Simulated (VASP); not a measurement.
# K2NaRhF6 (Fm-3m) in VASP: density of states with PBEsol

Aim: the density of states of K2NaRhF6 with PBEsol.

All numbers are computed with VASP 6.6.1; they aren't measurements. Logs are shortened: lines on timing, memory, paths and dates and some standing lists are left out, and cuts for length are marked.

## 1. The cell of the first run

The structure is cubic, space group Fm-3m (No. 225). The conventional cell has a = 8.422 Å, b = 8.422 Å, c = 8.422 Å, α = 90.00°, β = 90.00°, γ = 90.00°. Within 3.9 Å of K (site symmetry -43m) lie 12 F at 2.98 Å and 4 Rh at 3.65 Å and 4 Na at 3.65 Å. F (site symmetry 4mm) has 1 Rh at 2.00 Å and 1 Na at 2.21 Å within 2.7 Å. Within 2.7 Å of Rh (site symmetry m-3m) lie 6 F at 2.00 Å. Na (site symmetry m-3m) has 6 F at 2.21 Å within 2.9 Å.

## 2. Density of states, PBEsol

Input file POSCAR:

```
K2NaRhF6
1.0
    0.0000000000      4.2112070000      4.2112070000
    4.2112070000      0.0000000000      4.2112070000
    4.2112070000      4.2112070000      0.0000000000
K F Rh Na
2 6 1 1
Direct
    0.2500000000      0.2500000000      0.2500000000
    0.7500000000      0.7500000000      0.7500000000
    0.7620000000      0.2380000000      0.2380000000
    0.2380000000      0.7620000000      0.2380000000
    0.2380000000      0.7620000000      0.7620000000
    0.7620000000      0.2380000000      0.7620000000
    0.2380000000      0.2380000000      0.7620000000
    0.7620000000      0.7620000000      0.2380000000
    0.0000000000      0.0000000000      0.0000000000
    0.5000000000      0.5000000000      0.5000000000
```

Input file INCAR.step1:

```
PREC = Accurate ; ENCUT = 520
EDIFF = 1E-6 ; ISMEAR = -1
SIGMA = 0.1 ; LREAL = F
LASPH = T ; NELM = 60
ALGO = Normal ; ISIF = 2
LWAVE = F ; LCHARG = T
LMAXMIX = 4 ; GGA = PS
NBANDS = 52
```

Input file KPOINTS.step1:

```
Automatic mesh
0
Gamma
  5 5 5
```

Input file INCAR.step2:

```
PREC = Accurate ; ENCUT = 520
EDIFF = 1E-6 ; ISMEAR = -5
SIGMA = 0.1 ; LREAL = F
LASPH = T ; NELM = 60
ALGO = Normal ; ISIF = 2
LWAVE = F ; LCHARG = F
LMAXMIX = 4 ; GGA = PS
LORBIT = 10 ; NBANDS = 52
NEDOS = 2001 ; ICHARG = 11
```

Input file KPOINTS.step2:

```
Automatic mesh
0
Gamma
  8 8 8
```

Potentials or basis: VASP PAW PBE potentials, release 64 (K_sv, F, Rh_pv, Na_pv).

On the command line:

```sh
$ cat potpaw_PBE.64/K_sv/POTCAR potpaw_PBE.64/F/POTCAR potpaw_PBE.64/Rh_pv/POTCAR potpaw_PBE.64/Na_pv/POTCAR > POTCAR
$ cp INCAR.step1 INCAR
$ cp KPOINTS.step1 KPOINTS
$ mpirun -np 1 vasp_std > vasp.out
$ cp INCAR.step2 INCAR
$ cp KPOINTS.step2 KPOINTS
$ mpirun -np 1 vasp_std > vasp.out
```

OUTCAR:

```text
PREC = Accurate
   ENCUT = 520
   EDIFF = 1E-6
   ISMEAR = -5
   LREAL = F
   LASPH = T
   NELM = 60
   ISIF = 2
   GGA = PS
   LORBIT = 10
   ICHARG = 11

 ion  position               nearest neighbor table
   1  0.250  0.250  0.250-
   2  0.750  0.750  0.750-
   3  0.762  0.238  0.238-   9 2.00  10 2.21
   4  0.238  0.762  0.238-   9 2.00  10 2.21
   5  0.238  0.762  0.762-   9 2.00  10 2.21
   6  0.762  0.238  0.762-   9 2.00  10 2.21
   7  0.238  0.238  0.762-   9 2.00  10 2.21
   8  0.762  0.762  0.238-   9 2.00  10 2.21
   9  0.000  0.000  0.000-   3 2.00   4 2.00   5 2.00   6 2.00   7 2.00   8 2.00
  10  0.500  0.500  0.500-   3 2.21   4 2.21   5 2.21   6 2.21   7 2.21   8 2.21

  LATTYP: Found a face centered cubic cell.
 ALAT       =     8.4224140000

  Lattice vectors:

 A1 = (   0.0000000000,   4.2112070000,   4.2112070000)
 A2 = (   4.2112070000,   0.0000000000,   4.2112070000)
 A3 = (   4.2112070000,   4.2112070000,   0.0000000000)

Analysis of symmetry for initial positions (statically):
=====================================================================
 Subroutine PRICEL returns:
 Original cell was already a primitive cell.

 Routine SETGRP: Setting up the symmetry group for a
 face centered cubic supercell.

 Subroutine GETGRP returns: Found 48 space group operations
 (whereof 48 operations were pure point group operations)
 out of a pool of 48 trial point group operations.

The static configuration has the point symmetry O_h .

Analysis of symmetry for dynamics (positions and initial velocities):
=====================================================================
 Subroutine PRICEL returns:
 Original cell was already a primitive cell.

 Routine SETGRP: Setting up the symmetry group for a
 face centered cubic supercell.

 Subroutine GETGRP returns: Found 48 space group operations
 (whereof 48 operations were pure point group operations)
 out of a pool of 48 trial point group operations.

The dynamic configuration has the point symmetry O_h .

 Subroutine INISYM returns: Found 48 space group operations
 (whereof 48 operations are pure point group operations),
 and found     1 'primitive' translations

----------------------------------------------------------------------------------------

                                     Primitive cell

  volume of cell :     149.3653

  direct lattice vectors                    reciprocal lattice vectors
     0.000000000  4.211207000  4.211207000    -0.118730806  0.118730806  0.118730806
     4.211207000  0.000000000  4.211207000     0.118730806 -0.118730806  0.118730806
     4.211207000  4.211207000  0.000000000     0.118730806  0.118730806 -0.118730806

  length of vectors
     5.955546053  5.955546053  5.955546053     0.205647788  0.205647788  0.205647788

  position of ions in fractional coordinates (direct lattice)
     0.250000000  0.250000000  0.250000000
     0.750000000  0.750000000  0.750000000
     0.762000000  0.238000000  0.238000000
     0.238000000  0.762000000  0.238000000
     0.238000000  0.762000000  0.762000000
     0.762000000  0.238000000  0.762000000
     0.238000000  0.238000000  0.762000000
     0.762000000  0.762000000  0.238000000
     0.000000000  0.000000000  0.000000000
     0.500000000  0.500000000  0.500000000

  ion indices of the primitive-cell ions
   primitive index   ion index
                 1           1
                 2           2
                 3           3
                 4           4
                 5           5
                 6           6
                 7           7
                 8           8
                 9           9
                10          10

----------------------------------------------------------------------------------------

 KPOINTS: Automatic mesh

Automatic generation of k-mesh.
 Grid dimensions read from file:
 generate k-points for:    8    8    8

 Generating k-lattice:

  Cartesian coordinates                     Fractional coordinates (reciprocal lattice)
    -0.014841351  0.014841351  0.014841351     0.125000000  0.000000000  0.000000000
     0.014841351 -0.014841351  0.014841351     0.000000000  0.125000000  0.000000000
     0.014841351  0.014841351 -0.014841351     0.000000000  0.000000000  0.125000000

  Length of vectors
     0.025705973  0.025705973  0.025705973

  Shift w.r.t. Gamma in fractional coordinates (k-lattice)
     0.000000000  0.000000000  0.000000000

 TETIRR: Found     76 inequivalent tetrahedra from     3072

 Subroutine IBZKPT returns following result:
 ===========================================

 Found     29 irreducible k-points:

 Following reciprocal coordinates:
            Coordinates               Weight
  0.000000  0.000000  0.000000      1.000000
  0.125000  0.000000  0.000000      8.000000
  0.250000  0.000000  0.000000      8.000000
  0.375000  0.000000  0.000000      8.000000
  0.500000  0.000000  0.000000      4.000000
  0.125000  0.125000  0.000000      6.000000
[... 16 lines left out ...]
  0.500000  0.250000  0.125000     48.000000
 -0.375000  0.250000  0.125000     24.000000
 [... further k-points ...]
   k-points           NKPTS =     29   k-points in BZ     NKDIM =     29   number of bands    NBANDS=     52
   number of dos      NEDOS =   2001   number of ions     NIONS =     10
   total plane-waves  NPLWV = 110592
   dimension x,y,z NGX =    48 NGY =   48 NGZ =   48
   dimension x,y,z NGXF=    96 NGYF=   96 NGZF=   96
   ions per type =               2   6   1   1
   NGX,Y,Z   is equivalent  to a cutoff of  13.40, 13.40, 13.40 a.u.
   NGXF,Y,Z  is equivalent  to a cutoff of  26.80, 26.80, 26.80 a.u.
 SYSTEM =  unknown system
   PREC   = accura    normal or accurate (medium, high low for compatibility)
   ISTART =      0    job   : 0-new  1-cont  2-samecut
   ICHARG =     11    charge: 1-file 2-atom 10-const
   ISPIN  =      1    spin polarized calculation?
   LNONCOLLINEAR =      F non collinear calculations
   LSORBIT =      F    spin-orbit coupling
   LASPH  =      T    aspherical Exc in radial PAW
   ENCUT  =  520.0 eV  38.22 Ry    6.18 a.u.  11.07 11.07 11.07*2*pi/ulx,y,z
   NELM   =     60;   NELMIN=  2; NELMDL=  0     # of ELM steps
   EDIFF  = 0.1E-05   stopping-criterion for ELM
   LREAL  =      F    real-space projection
   EDIFFG = 0.1E-04   stopping-criterion for IOM
   NSW    =      0    number of steps for IOM
   IBRION =     -1    ionic relax: 0-MD 1-quasi-New 2-CG
   NFREE  =      0    steps in history (QN), initial steepest desc. (CG)
   ISIF   =      2    stress and relaxation
   ISYM   =      2    0-nonsym 1-usesym 2-fastsym
   POTIM  = 0.5000    time-step for ionic-motion
   TEBEG  =    0.0;   TEEND  =   0.0 temperature during run
   PSTRESS=    0.0 pullay stress
   NELECT =      82.0000    total number of electrons
   NUPDOWN=      -1.0000    fix difference up-down
   EMIN   =  10.00;   EMAX   =-10.00  energy-range for DOS
   EFERMI =   0.00;   METHOD = LEGACY
   ISMEAR =    -5;   SIGMA  =   0.10  broadening in eV -4-tet -1-fermi 0-gaus
   EFERMI_NEDOS =   21; number of points for ismear=-14 and -15
   IALGO  =     38    algorithm
   IMIX   =      4    mixing-type and parameters
     AMIX     =   0.40;   BMIX     =  1.00
     AMIX_MAG =   1.60;   BMIX_MAG =  1.00
  volume/ion in A,a.u.               =      14.94       100.80
  Fermi-wavevector in a.u.,A,eV,Ry     =   1.340488  2.533155 24.448411  1.796907
  Thomas-Fermi vector in A             =   2.468797
   LORBIT       =     10    0 simple, 1 ext, 2 COOP (PROOUT), +10 PAW based schemes
   GGA     = PS    functional components
   LHFCALC =     F    Hartree Fock is set to
   AEXX    =    0.0000 exact exchange contribution
   IVDW    =     0    specifies the selected vdW correction
   LEPSILON=     F    determine dielectric tensor
   LRPA    =     F    only Hartree local field effects (RPA)
 non-spin polarized calculation
 Fermi weights with tetrahedron method with Bloechl corrections
  energy-cutoff  :      520.00
  volume of cell :      149.37
 maximum number of plane-waves:      4044
 NGX is ok and might be reduce to    48

 number of electron      82.0000030 magnetization

 Free energy of the ion-electron system (eV)
  ---------------------------------------------------
  ext. energy  EPLUGINS =         0.00000000
  ---------------------------------------------------
  free energy    TOTEN  =       -47.25174533 eV

  energy without entropy =      -47.25174533  energy(sigma->0) =      -47.25174533

 E-fermi :   0.6475     XC(G=0):  -9.4346

 val. band max:        0.6345975567   @ k =   0.5000   0.5000   0.0000
 cond. band min:       2.4251070610   @ k =   0.5000   0.5000   0.0000
 fundamental gap:      1.7905095044
 Fermi energy:         0.6475141968

 k-point     1 :       0.0000    0.0000    0.0000
  band No.  band energies     occupation
      1     -45.6429      2.00000
      2     -45.6429      2.00000
      3     -45.6429      2.00000
      4     -27.8156      2.00000
      5     -27.7890      2.00000
      6     -21.9181      2.00000
[... 44 lines left out ...]
     51      10.1554      0.00000
     52      10.1623      0.00000
[... 1263 lines left out ...]
     51       9.7024      0.00000
     52      10.2100      0.00000

 [... further k-points ...]

------------------------ aborting loop because EDIFF is reached ----------------------------------------

  FORCE on cell =-STRESS in cart. coord.  units (eV):
  Direction    XX          YY          ZZ          XY          YZ          ZX
  --------------------------------------------------------------------------------------
  -------------------------------------------------------------------------------------
  Total       -2.4656407     -2.4656407     -2.4656407      0.0000000     -0.0000000      0.0000000
  in kB      -26.4478639    -26.4478639    -26.4478639      0.0000000     -0.0000000      0.0000000
  external PRESSURE =     -26.4478639 kB  Pullay stress =       0.0000000 kB

 VOLUME and BASIS-vectors are now :
 -----------------------------------------------------------------------------
  energy-cutoff  :      520.00
  volume of cell :      149.37
      direct lattice vectors                 reciprocal lattice vectors
     0.000000000  4.211207000  4.211207000    -0.118730806  0.118730806  0.118730806
     4.211207000  0.000000000  4.211207000     0.118730806 -0.118730806  0.118730806
     4.211207000  4.211207000  0.000000000     0.118730806  0.118730806 -0.118730806

 POSITION                                       TOTAL-FORCE (eV/Angst)
 -----------------------------------------------------------------------------------
      2.10560      2.10560      2.10560         0.000000      0.000000     -0.000000
      6.31681      6.31681      6.31681        -0.000000     -0.000000      0.000000
      2.00453      4.21121      4.21121        -0.517268     -0.000000      0.000000
      4.21121      2.00453      4.21121         0.000000     -0.517268      0.000000
      6.41788      4.21121      4.21121         0.517268     -0.000000      0.000000
      4.21121      6.41788      4.21121         0.000000      0.517268      0.000000
      4.21121      4.21121      2.00453         0.000000     -0.000000     -0.517268
      4.21121      4.21121      6.41788         0.000000     -0.000000      0.517268
      0.00000      0.00000      0.00000         0.000000     -0.000000     -0.000000
      4.21121      4.21121      4.21121         0.000000     -0.000000      0.000000
 -----------------------------------------------------------------------------------
    total drift:                                0.000000      0.000000      0.000000

  FREE ENERGIE OF THE ION-ELECTRON SYSTEM (eV)
  ---------------------------------------------------
  free  energy   TOTEN  =       -47.2517453294 eV

  energy  without entropy=      -47.2517453294  energy(sigma->0) =      -47.25174533

 total charge

# of ion       s       p       d       tot
------------------------------------------
    1        1.950   5.568   0.017   7.535
    2        1.950   5.568   0.017   7.535
    3        1.731   4.329   0.000   6.061
    4        1.731   4.329   0.000   6.061
    5        1.731   4.329   0.000   6.061
    6        1.731   4.329   0.000   6.061
    7        1.731   4.329   0.000   6.061
    8        1.731   4.329   0.000   6.061
    9        0.283   6.279   6.926  13.489
   10        0.049   6.002   0.000   6.050
--------------------------------------------------
tot         14.619  49.394   6.960  70.973
```

Wall time 6.2 min (1 thread of Intel Xeon Platinum 8375C at 2.90GHz (Ice Lake), shared host); peak memory 0.42 GiB.

What came out:

| Item | Value |
| --- | --- |
| Valence electrons inside the program's atomic spheres | K 7.54; F 6.06; Rh 13.49; Na 6.05 |

Caveat: the PAW data sets were made with another functional, which shifts forces and pressure a little.
